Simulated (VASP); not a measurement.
**GaCu3: equation of state with r2SCAN**

The system is GaCu3.

```
CELL_PARAMETERS angstrom
3.64539 0.00000 0.00000
0.00000 3.64539 0.00000
0.00000 0.00000 3.64539
ATOMIC_POSITIONS crystal
Ga 0.00000 0.00000 0.00000
Cu 0.00000 0.50000 0.50000
Cu 0.50000 0.50000 0.00000
Cu 0.50000 0.00000 0.50000
```

The cell comes from a database or a generator and needn't be the stable form of this composition.

```
Program                : VASP 6.6.1
Task                   : equation of state
Functional             : r2SCAN
Potentials or basis    : VASP PAW PBE potentials, release 64 (Ga_d, Cu)
Cutoff                 : 520 eV
k mesh                 : 7 × 7 × 7
Occupations            : fermi-dirac, width 0.05 eV
Spin                   : no spin polarisation
Further INCAR settings : ALGO = Normal; EDIFF = 1e-06; NBANDS = 31
```

* Equilibrium volume: 12.19 Å³/atom
* Bulk modulus: 146 GPa
* Pressure derivative of the bulk modulus: 4.8

Energy against volume, from the lowest point:
| volume (Å³/atom) | energy (meV/atom) |
| --- | --- |
| 11.384 | 27.40 |
| 11.626 | 12.73 |
| 11.869 | 3.81 |
| 12.111 | 0.00 |
| 12.353 | 0.75 |
| 12.595 | 5.56 |
| 12.837 | 14.00 |

All runs of the series together: 11 min on 1 thread of Intel(R) Xeon(R) Platinum 8488C (Sapphire Rapids), with other jobs on the host.

Caveat: the PAW data sets were made with another functional, which shifts forces and pressure a little.
